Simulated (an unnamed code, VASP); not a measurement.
# RhCl2 in VASP and in the unnamed code

```
Rh Cl
1.0
     5.68997    0.00000    0.00000
     0.00000    5.68997    0.00000
     0.00000    0.00000    3.72837
Rh Cl
2 4
Direct
  0.49384 0.50570 0.49978
  0.00082 0.00893 0.99648
  0.80202 0.18704 0.50414
  0.19903 0.80177 0.48802
  0.69768 0.69888 0.98887
  0.30545 0.30059 0.00313
```

Change from the starting cell: atoms moved at random, drawn with an rms of 0.05 Å.

Alike in both runs: task single point; functional PBE; k mesh 5 × 5 × 7; occupations fermi-dirac, width 0.05 eV; no spin polarisation.

|  | VASP | unnamed code |
| --- | --- | --- |
| version | VASP 6.6.1 | unnamed code |
| potentials or method | VASP PAW PBE potentials, release 64 (Rh_pv, Cl) | unnamed-code PAW |
| plane-wave cutoff (eV) | 520 | 420 |
| valence electrons in the cell | 58 | 62 |

```csv
,VASP,unnamed code,unnamed code less VASP
gap on the k mesh at the Fermi level (eV),none,none,-
pressure (GPa),-0.5,-0.4,+0.09
largest component of the traceless stress (GPa),0.37,0.37,+0.003
rms of the force components (eV/Å),0.221,0.222,+0.0006
```

Atom by atom the forces differ by 0.001 eV/Å (rms over components). A gap of «none» marks a metal or a gap that the smearing closes. With one functional, cell and mesh, what is left measures potentials, basis and numerics. The two sets of potentials don't hold the same shells in valence.

How long it took:

|  | VASP | unnamed code |
| --- | --- | --- |
| wall time | not given | 31 s |
| run on | 1 core | 2 threads |
| processor | Intel Xeon Platinum 8259CL (Skylake/Cascade Lake) | Intel Xeon at 2.5 GHz (Skylake/Cascade Lake) |
| launch command | `mpirun -np 1 vasp_std > vasp.out` | `dft run input.yaml --threads 2 --pin off --max-ram 5120MiB --backend cpu --events-out ev --progress --plain --runs-dir out` |

Each run was timed once on a host shared with other jobs, which can slow it. A time includes anything else that the run computed. The unnamed code was a development build.
